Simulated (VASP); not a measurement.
# BIr (P-6m2) in VASP: notebook

BIr is run at these levels: PBEsol; tasks: single point, relaxation of cell and atoms.

Everything below comes from runs of VASP 6.6.1. Logs are shortened: lines on timing, memory, paths and dates and some standing lists are left out, and cuts for length are marked.

**1. The cell of the first run**

Symmetry: P-6m2, No. 187, hexagonal system. The conventional cell has a = 3.008 Å, b = 3.008 Å, c = 2.691 Å, α = 90.00°, β = 90.00°, γ = 120.00°. Within 3.1 Å of B (site symmetry -6m2) lie 6 Ir at 2.20 Å and 8 B at 2.69 to 3.01 Å. Ir (site symmetry -6m2) has 6 B at 2.20 Å and 8 Ir at 2.69 to 3.01 Å within 3.1 Å.

**2. Single point, PBEsol**

File INCAR:

```
SYSTEM = BIr
PREC = Accurate
ENCUT = 520
EDIFF = 1E-6
ISMEAR = 0
SIGMA = 0.1
LREAL = .False.
LASPH = .True.
NELM = 100
ALGO = Normal
ISIF = 2
LWAVE = .False.
LCHARG = .True.
GGA = PS
LELF = .True.
LVHAR = .True.
NBANDS = 13
```

File KPOINTS:

```
Automatic mesh
0
Gamma
  15 15 16
  0 0 0
```

File POSCAR:

```
BIr
1.0
    3.0078191243      0.0000000000      0.0000000000
   -1.5039095622      2.6048477716      0.0000000000
    0.0000000000      0.0000000000      2.6905090847
B Ir
1 1
Direct
    0.3333333333      0.6666666667      0.5000000000
    0.0000000000      0.0000000000      0.0000000000
```

Potentials or basis: VASP PAW PBE potentials, release 64 (B, Ir).

Launch:

```console
$ cat potpaw_PBE.64/B/POTCAR potpaw_PBE.64/Ir/POTCAR > POTCAR
$ mpirun -np 1 vasp_std > vasp.out
```

OUTCAR:

```text
SYSTEM = BIr
   PREC = Accurate
   ENCUT = 520
   EDIFF = 1E-6
   ISMEAR = 0
   LREAL = .False.
   LASPH = .True.
   NELM = 100
   ISIF = 2
   GGA = PS

 ion  position               nearest neighbor table
   1  0.333  0.667  0.500-   2 2.20   2 2.20   2 2.20   2 2.20   2 2.20   2 2.20
   2  0.000  0.000  0.000-   1 2.20   1 2.20   1 2.20   1 2.20   1 2.20   1 2.20

  LATTYP: Found a hexagonal cell.
 ALAT       =     3.0078191243
 C/A-ratio  =     0.8945049464

  Lattice vectors:

 A1 = (   3.0078191243,   0.0000000000,   0.0000000000)
 A2 = (  -1.5039095622,   2.6048477716,   0.0000000000)
 A3 = (   0.0000000000,   0.0000000000,   2.6905090847)

Analysis of symmetry for initial positions (statically):
=====================================================================
 Subroutine PRICEL returns:
 Original cell was already a primitive cell.

 Routine SETGRP: Setting up the symmetry group for a
 hexagonal supercell.

 Subroutine GETGRP returns: Found 12 space group operations
 (whereof 12 operations were pure point group operations)
 out of a pool of 24 trial point group operations.

The static configuration has the point symmetry D_3h.

Analysis of symmetry for dynamics (positions and initial velocities):
=====================================================================
 Subroutine PRICEL returns:
 Original cell was already a primitive cell.

 Routine SETGRP: Setting up the symmetry group for a
 hexagonal supercell.

 Subroutine GETGRP returns: Found 12 space group operations
 (whereof 12 operations were pure point group operations)
 out of a pool of 24 trial point group operations.

The dynamic configuration has the point symmetry D_3h.

 Subroutine INISYM returns: Found 12 space group operations
 (whereof 12 operations are pure point group operations),
 and found     1 'primitive' translations

----------------------------------------------------------------------------------------

                                     Primitive cell

  volume of cell :      21.0799

  direct lattice vectors                    reciprocal lattice vectors
     3.007819124  0.000000000  0.000000000     0.332466800  0.191949797  0.000000000
    -1.503909562  2.604847772  0.000000000     0.000000000  0.383899593  0.000000000
     0.000000000  0.000000000  2.690509085     0.000000000  0.000000000  0.371676872

  length of vectors
     3.007819124  3.007819124  2.690509085     0.383899593  0.383899593  0.371676872

  position of ions in fractional coordinates (direct lattice)
     0.333333333  0.666666667  0.500000000
     0.000000000  0.000000000  0.000000000

  ion indices of the primitive-cell ions
   primitive index   ion index
                 1           1
                 2           2

----------------------------------------------------------------------------------------

 KPOINTS: Automatic mesh

Automatic generation of k-mesh.
 Grid dimensions read from file:
 generate k-points for:   15   15   16

 Generating k-lattice:

  Cartesian coordinates                     Fractional coordinates (reciprocal lattice)
     0.022164453  0.012796653  0.000000000     0.066666667  0.000000000  0.000000000
     0.000000000  0.025593306  0.000000000     0.000000000  0.066666667  0.000000000
     0.000000000  0.000000000  0.023229804     0.000000000  0.000000000  0.062500000

  Length of vectors
     0.025593306  0.025593306  0.023229804

  Shift w.r.t. Gamma in fractional coordinates (k-lattice)
     0.000000000  0.000000000  0.000000000

 Subroutine IBZKPT returns following result:
 ===========================================

 Found    243 irreducible k-points:

 Following reciprocal coordinates:
            Coordinates               Weight
  0.000000  0.000000  0.000000      1.000000
  0.066667  0.000000  0.000000      6.000000
  0.133333 -0.000000  0.000000      6.000000
  0.200000 -0.000000  0.000000      6.000000
  0.266667 -0.000000  0.000000      6.000000
  0.333333 -0.000000  0.000000      6.000000
[... 16 lines left out ...]
  0.333333  0.200000  0.000000     12.000000
  0.400000  0.200000  0.000000      6.000000
 [... further k-points ...]
   k-points           NKPTS =    243   k-points in BZ     NKDIM =    243   number of bands    NBANDS=     13
   number of dos      NEDOS =    301   number of ions     NIONS =      2
   total plane-waves  NPLWV =  11520
   dimension x,y,z NGX =    24 NGY =   24 NGZ =   20
   dimension x,y,z NGXF=    48 NGYF=   48 NGZF=   40
   ions per type =               1   1
   NGX,Y,Z   is equivalent  to a cutoff of  13.27, 13.27, 12.36 a.u.
   NGXF,Y,Z  is equivalent  to a cutoff of  26.53, 26.53, 24.72 a.u.
 SYSTEM =  BIr
   PREC   = accura    normal or accurate (medium, high low for compatibility)
   ISTART =      0    job   : 0-new  1-cont  2-samecut
   ICHARG =      2    charge: 1-file 2-atom 10-const
   ISPIN  =      1    spin polarized calculation?
   LNONCOLLINEAR =      F non collinear calculations
   LSORBIT =      F    spin-orbit coupling
   LASPH  =      T    aspherical Exc in radial PAW
   ENCUT  =  520.0 eV  38.22 Ry    6.18 a.u.   5.59  5.59  5.00*2*pi/ulx,y,z
   NELM   =    100;   NELMIN=  2; NELMDL= -5     # of ELM steps
   EDIFF  = 0.1E-05   stopping-criterion for ELM
   LREAL  =      F    real-space projection
   EDIFFG = 0.1E-04   stopping-criterion for IOM
   NSW    =      0    number of steps for IOM
   IBRION =     -1    ionic relax: 0-MD 1-quasi-New 2-CG
   NFREE  =      0    steps in history (QN), initial steepest desc. (CG)
   ISIF   =      2    stress and relaxation
   ISYM   =      2    0-nonsym 1-usesym 2-fastsym
   POTIM  = 0.5000    time-step for ionic-motion
   TEBEG  =    0.0;   TEEND  =   0.0 temperature during run
   PSTRESS=    0.0 pullay stress
   NELECT =      12.0000    total number of electrons
   NUPDOWN=      -1.0000    fix difference up-down
   EMIN   =  10.00;   EMAX   =-10.00  energy-range for DOS
   EFERMI =   0.00;   METHOD = LEGACY
   ISMEAR =     0;   SIGMA  =   0.10  broadening in eV -4-tet -1-fermi 0-gaus
   EFERMI_NEDOS =   21; number of points for ismear=-14 and -15
   IALGO  =     38    algorithm
   IMIX   =      4    mixing-type and parameters
     AMIX     =   0.40;   BMIX     =  1.00
     AMIX_MAG =   1.60;   BMIX_MAG =  1.00
  volume/ion in A,a.u.               =      10.54        71.13
  Fermi-wavevector in a.u.,A,eV,Ry     =   1.356789  2.563960 25.046654  1.840877
  Thomas-Fermi vector in A             =   2.483763
   LORBIT       =      0    0 simple, 1 ext, 2 COOP (PROOUT), +10 PAW based schemes
   GGA     = PS    functional components
   LHFCALC =     F    Hartree Fock is set to
   AEXX    =    0.0000 exact exchange contribution
   IVDW    =     0    specifies the selected vdW correction
   LEPSILON=     F    determine dielectric tensor
   LRPA    =     F    only Hartree local field effects (RPA)
 non-spin polarized calculation
 Gauss-broadening in eV      SIGMA  =   0.10
  energy-cutoff  :      520.00
  volume of cell :       21.08
 maximum number of plane-waves:       586
 NGX is ok and might be reduce to    24
   NGX = 11   NGY = 11   NGZ = 11

 number of electron      12.0000000 magnetization

 Free energy of the ion-electron system (eV)
  ---------------------------------------------------
  ext. energy  EPLUGINS =         0.00000000
  ---------------------------------------------------
  free energy    TOTEN  =       -17.28206826 eV

  energy without entropy =      -17.27856607  energy(sigma->0) =      -17.28031716

 E-fermi :   9.5459     XC(G=0): -13.3994

 val. band max:        9.5451661016   @ k =   0.4667   0.0667   0.4375
 cond. band min:       9.5526116948   @ k =   0.3333   0.2000   0.3125
 fundamental gap:      0.0074455931
 Fermi energy:         9.5459331636

 k-point     1 :       0.0000    0.0000    0.0000
  band No.  band energies     occupation
      1      -4.0475      2.00000
      2       2.8476      2.00000
      3       4.2826      2.00000
      4       4.2826      2.00000
      5       8.3898      2.00000
      6       8.3898      2.00000
      7      12.1179      0.00000
      8      15.3279      0.00000
      9      15.3279      0.00000
     10      17.8685      0.00000
     11      23.6827      0.00000
     12      23.6827      0.00000
     13      24.1189      0.00000

 k-point     2 :       0.0667    0.0000    0.0000
  band No.  band energies     occupation
      1      -3.9401      2.00000
      2       2.8656      2.00000
      3       4.1965      2.00000
      4       4.3810      2.00000
      5       8.1380      2.00000
      6       8.3706      2.00000
      7      12.4497      0.00000
      8      15.0271      0.00000
      9      15.1208      0.00000
     10      18.1310      0.00000
     11      22.9778      0.00000
     12      23.9870      0.00000
     13      25.0376      0.00000

 k-point     3 :       0.1333   -0.0000    0.0000
  band No.  band energies     occupation
      1      -3.6255      2.00000
      2       2.8870      2.00000
      3       3.9975      2.00000
      4       4.6716      2.00000
      5       7.5774      2.00000
      6       8.3170      2.00000
      7      13.2372      0.00000
      8      14.2285      0.00000
      9      14.5720      0.00000
     10      18.8441      0.00000
     11      22.4617      0.00000
     12      24.8173      0.00000
     13      25.9290      0.00000
[... 305 lines left out ...]
 k-point    23 :       0.3333    0.2000    0.0000
  band No.  band energies     occupation
      1      -0.2549      2.00000
      2       1.6771      2.00000
      3       3.9002      2.00000
      4       5.6704      2.00000
      5       7.4919      2.00000
      6       7.7161      2.00000
      7       9.0495      2.00000
      8      10.8484      0.00000
      9      17.3608      0.00000
     10      22.1322      0.00000
     11      23.4884      0.00000
     12      24.8793      0.00000
     13      28.6367      0.00000

 k-point    24 :       0.4000    0.2000    0.0000
  band No.  band energies     occupation
      1       0.0136      2.00000
      2       1.5640      2.00000
      3       3.8608      2.00000
      4       5.6281      2.00000
      5       7.4460      2.00000
      6       8.0267      2.00000
      7       8.7341      2.00000
      8      10.6482      0.00000
      9      17.5082      0.00000
     10      22.1779      0.00000
     11      23.3949      0.00000
     12      25.0434      0.00000
     13      28.8640      0.00000

 [... further k-points ...]

------------------------ aborting loop because EDIFF is reached ----------------------------------------

  FORCE on cell =-STRESS in cart. coord.  units (eV):
  Direction    XX          YY          ZZ          XY          YZ          ZX
  --------------------------------------------------------------------------------------
  -------------------------------------------------------------------------------------
  Total        0.5830773      0.5830773      0.6019372     -0.0000000      0.0000000      0.0000000
  in kB       44.3167814     44.3167814     45.7502225     -0.0000000      0.0000000      0.0000000
  external PRESSURE =      44.7945951 kB  Pullay stress =       0.0000000 kB

 VOLUME and BASIS-vectors are now :
 -----------------------------------------------------------------------------
  energy-cutoff  :      520.00
  volume of cell :       21.08
      direct lattice vectors                 reciprocal lattice vectors
     3.007819124  0.000000000  0.000000000     0.332466800  0.191949797  0.000000000
    -1.503909562  2.604847772  0.000000000     0.000000000  0.383899593  0.000000000
     0.000000000  0.000000000  2.690509085     0.000000000  0.000000000  0.371676872

 POSITION                                       TOTAL-FORCE (eV/Angst)
 -----------------------------------------------------------------------------------
     -0.00000      1.73657      1.34525         0.000000      0.000000      0.000000
      0.00000      0.00000      0.00000        -0.000000     -0.000000      0.000000
 -----------------------------------------------------------------------------------
    total drift:                                0.000000     -0.000000      0.000000

  FREE ENERGIE OF THE ION-ELECTRON SYSTEM (eV)
  ---------------------------------------------------
  free  energy   TOTEN  =       -17.2820682622 eV

  energy  without entropy=      -17.2785660660  energy(sigma->0) =      -17.28031716
```

Wall time 26 s (1 thread of Intel Xeon 8481C, shared host); peak memory 0.2 GiB.

Results:

```
Free energy            : -17.2821 eV
Pressure               : 4.5 GPa
Band gap on the k mesh : zero (bands 6 and 7 overlap by 1.29 eV)
```

Levels at points of the mesh, in eV from the Fermi level:
```tsv
k point	band 2	band 3	band 4	band 5	band 6	band 7	band 8	band 9	band 10	band 11
(0.00, 0.00, 0.00)	-6.70	-5.26	-5.26	-1.16	-1.16	2.57	5.78	5.78	8.32	14.14
(0.00, 0.00, 0.50)	-8.02	-4.66	-4.66	-3.56	-3.56	1.59	4.67	4.67	9.89	13.55
```

Caveat: the cell stands under pressure; the PAW data sets were made with another functional, which shifts forces and pressure a little; spin-orbit coupling is left out, which moves the levels of the heavy elements.

**3. Single point, PBEsol**

This run uses another cell than the first one, of 10.74 Å³/atom.

File INCAR:

```
SYSTEM = BIr
PREC = Accurate ; ENCUT = 520
EDIFF = 1E-6 ; ISMEAR = 0
SIGMA = 0.1 ; LREAL = .FALSE.
LASPH = .TRUE. ; NELM = 100
ALGO = Normal ; ISIF = 2
LWAVE = .FALSE. ; LCHARG = .TRUE.
GGA = PS ; LELF = .TRUE.
LVHAR = .TRUE. ; NBANDS = 13
```

File KPOINTS:

```
Automatic mesh
0
G
  15 15 16
  0 0 0
```

File POSCAR:

```
BIr
1.0
    3.0302523780      0.0000000000      0.0000000000
   -1.5151261890      2.6242755392      0.0000000000
    0.0000000000      0.0000000000      2.7006263484
B Ir
1 1
Direct
    0.3333333333      0.6666666667      0.5000000000
    0.0000000000      0.0000000000      0.0000000000
```

Potentials or basis: VASP PAW PBE potentials, release 64 (B, Ir).

Launch:

```console
$ cat potpaw_PBE.64/B/POTCAR potpaw_PBE.64/Ir/POTCAR > POTCAR
$ mpirun -np 1 vasp_std > vasp.out
```

OUTCAR:

```text
SYSTEM = BIr
   PREC = Accurate
   ENCUT = 520
   EDIFF = 1E-6
   ISMEAR = 0
   LREAL = .FALSE.
   LASPH = .TRUE.
   NELM = 100
   ISIF = 2
   GGA = PS

 ion  position               nearest neighbor table
   1  0.333  0.667  0.500-   2 2.21   2 2.21   2 2.21   2 2.21   2 2.21   2 2.21
   2  0.000  0.000  0.000-   1 2.21   1 2.21   1 2.21   1 2.21   1 2.21   1 2.21

  LATTYP: Found a hexagonal cell.
 ALAT       =     3.0302523780
 C/A-ratio  =     0.8912215920

  Lattice vectors:

 A1 = (   3.0302523780,   0.0000000000,   0.0000000000)
 A2 = (  -1.5151261890,   2.6242755392,   0.0000000000)
 A3 = (   0.0000000000,   0.0000000000,   2.7006263484)

Analysis of symmetry for initial positions (statically):
=====================================================================
 Subroutine PRICEL returns:
 Original cell was already a primitive cell.

 Routine SETGRP: Setting up the symmetry group for a
 hexagonal supercell.

 Subroutine GETGRP returns: Found 12 space group operations
 (whereof 12 operations were pure point group operations)
 out of a pool of 24 trial point group operations.

The static configuration has the point symmetry D_3h.

Analysis of symmetry for dynamics (positions and initial velocities):
=====================================================================
 Subroutine PRICEL returns:
 Original cell was already a primitive cell.

 Routine SETGRP: Setting up the symmetry group for a
 hexagonal supercell.

 Subroutine GETGRP returns: Found 12 space group operations
 (whereof 12 operations were pure point group operations)
 out of a pool of 24 trial point group operations.

The dynamic configuration has the point symmetry D_3h.

 Subroutine INISYM returns: Found 12 space group operations
 (whereof 12 operations are pure point group operations),
 and found     1 'primitive' translations

----------------------------------------------------------------------------------------

[... 121 lines left out ...]
   LEPSILON=     F    determine dielectric tensor
   LRPA    =     F    only Hartree local field effects (RPA)
 non-spin polarized calculation
 Gauss-broadening in eV      SIGMA  =   0.10
  energy-cutoff  :      520.00
  volume of cell :       21.48
 maximum number of plane-waves:       592
 NGX is ok and might be reduce to    24
   NGX = 11   NGY = 11   NGZ = 11

 number of electron      12.0000001 magnetization

 Free energy of the ion-electron system (eV)
  ---------------------------------------------------
  ext. energy  EPLUGINS =         0.00000000
  ---------------------------------------------------
  free energy    TOTEN  =       -17.28552281 eV

  energy without entropy =      -17.28204149  energy(sigma->0) =      -17.28378215

 E-fermi :   9.2386     XC(G=0): -13.3000

 val. band max:        9.2365718048   @ k =   0.3333   0.2000   0.3125
 cond. band min:       9.2484386159   @ k =   0.4000   0.2000   0.3750
 fundamental gap:      0.0118668111
 Fermi energy:         9.2386468459

 k-point     1 :       0.0000    0.0000    0.0000
  band No.  band energies     occupation
      1      -4.1346      2.00000
      2       2.7261      2.00000
      3       4.1154      2.00000
      4       4.1154      2.00000
      5       8.1332      2.00000
      6       8.1332      2.00000
      7      11.8984      0.00000
      8      14.9689      0.00000
      9      14.9689      0.00000
     10      17.5058      0.00000
     11      23.2411      0.00000
     12      23.2411      0.00000
     13      23.6968      0.00000
[... 354 lines left out ...]
  band No.  band energies     occupation
      1      -0.1359      2.00000
      2       1.4123      2.00000
      3       3.7174      2.00000
      4       5.4780      2.00000
      5       7.2332      2.00000
      6       7.7601      2.00000
      7       8.4326      2.00000
      8      10.3265      0.00000
      9      17.1259      0.00000
     10      21.8266      0.00000
     11      22.8857      0.00000
     12      24.6159      0.00000
     13      28.4384      0.00000

 [... further k-points ...]

------------------------ aborting loop because EDIFF is reached ----------------------------------------

  FORCE on cell =-STRESS in cart. coord.  units (eV):
  Direction    XX          YY          ZZ          XY          YZ          ZX
  --------------------------------------------------------------------------------------
  -------------------------------------------------------------------------------------
  Total       -0.2321849     -0.2321849     -0.2144604      0.0000000     -0.0000000      0.0000000
  in kB      -17.3217488    -17.3217488    -15.9994502      0.0000000     -0.0000000      0.0000000
  external PRESSURE =     -16.8809826 kB  Pullay stress =       0.0000000 kB

 VOLUME and BASIS-vectors are now :
 -----------------------------------------------------------------------------
  energy-cutoff  :      520.00
  volume of cell :       21.48
      direct lattice vectors                 reciprocal lattice vectors
     3.030252378  0.000000000  0.000000000     0.330005516  0.190528774  0.000000000
    -1.515126189  2.624275539  0.000000000     0.000000000  0.381057547  0.000000000
     0.000000000  0.000000000  2.700626348     0.000000000  0.000000000  0.370284471

 POSITION                                       TOTAL-FORCE (eV/Angst)
 -----------------------------------------------------------------------------------
     -0.00000      1.74952      1.35031         0.000000     -0.000000      0.000000
      0.00000      0.00000      0.00000        -0.000000      0.000000      0.000000
 -----------------------------------------------------------------------------------
    total drift:                                0.000000     -0.000000      0.000000

  FREE ENERGIE OF THE ION-ELECTRON SYSTEM (eV)
  ---------------------------------------------------
  free  energy   TOTEN  =       -17.2855228087 eV

  energy  without entropy=      -17.2820414860  energy(sigma->0) =      -17.28378215
```

Wall time 28 s (1 thread of Intel Xeon 8481C, shared host); peak memory 0.2 GiB.

Results:

| Item | Value |
| --- | --- |
| Free energy | -17.2855 eV |
| Pressure | -1.7 GPa |
| Band gap on the k mesh | zero (bands 6 and 7 overlap by 1.25 eV) |

Stress tensor (GPa, compression positive):
```
-1.73  0.00  0.00
 0.00 -1.73  0.00
 0.00  0.00 -1.60
```

Levels at points of the mesh, in eV from the Fermi level:
```tsv
k point	band 4	band 5	band 6	band 7	band 8	band 9
(0.00, 0.00, 0.00)	-5.12	-1.11	-1.11	2.66	5.73	5.73
(0.00, 0.00, 0.50)	-4.55	-3.45	-3.45	1.62	4.67	4.67
```

Caveat: the PAW data sets were made with another functional, which shifts forces and pressure a little; spin-orbit coupling is left out, which moves the levels of the heavy elements.

[end of part 1 of 3]

The gap in the log of VASP goes by the Fermi energy; the results here count the filled bands.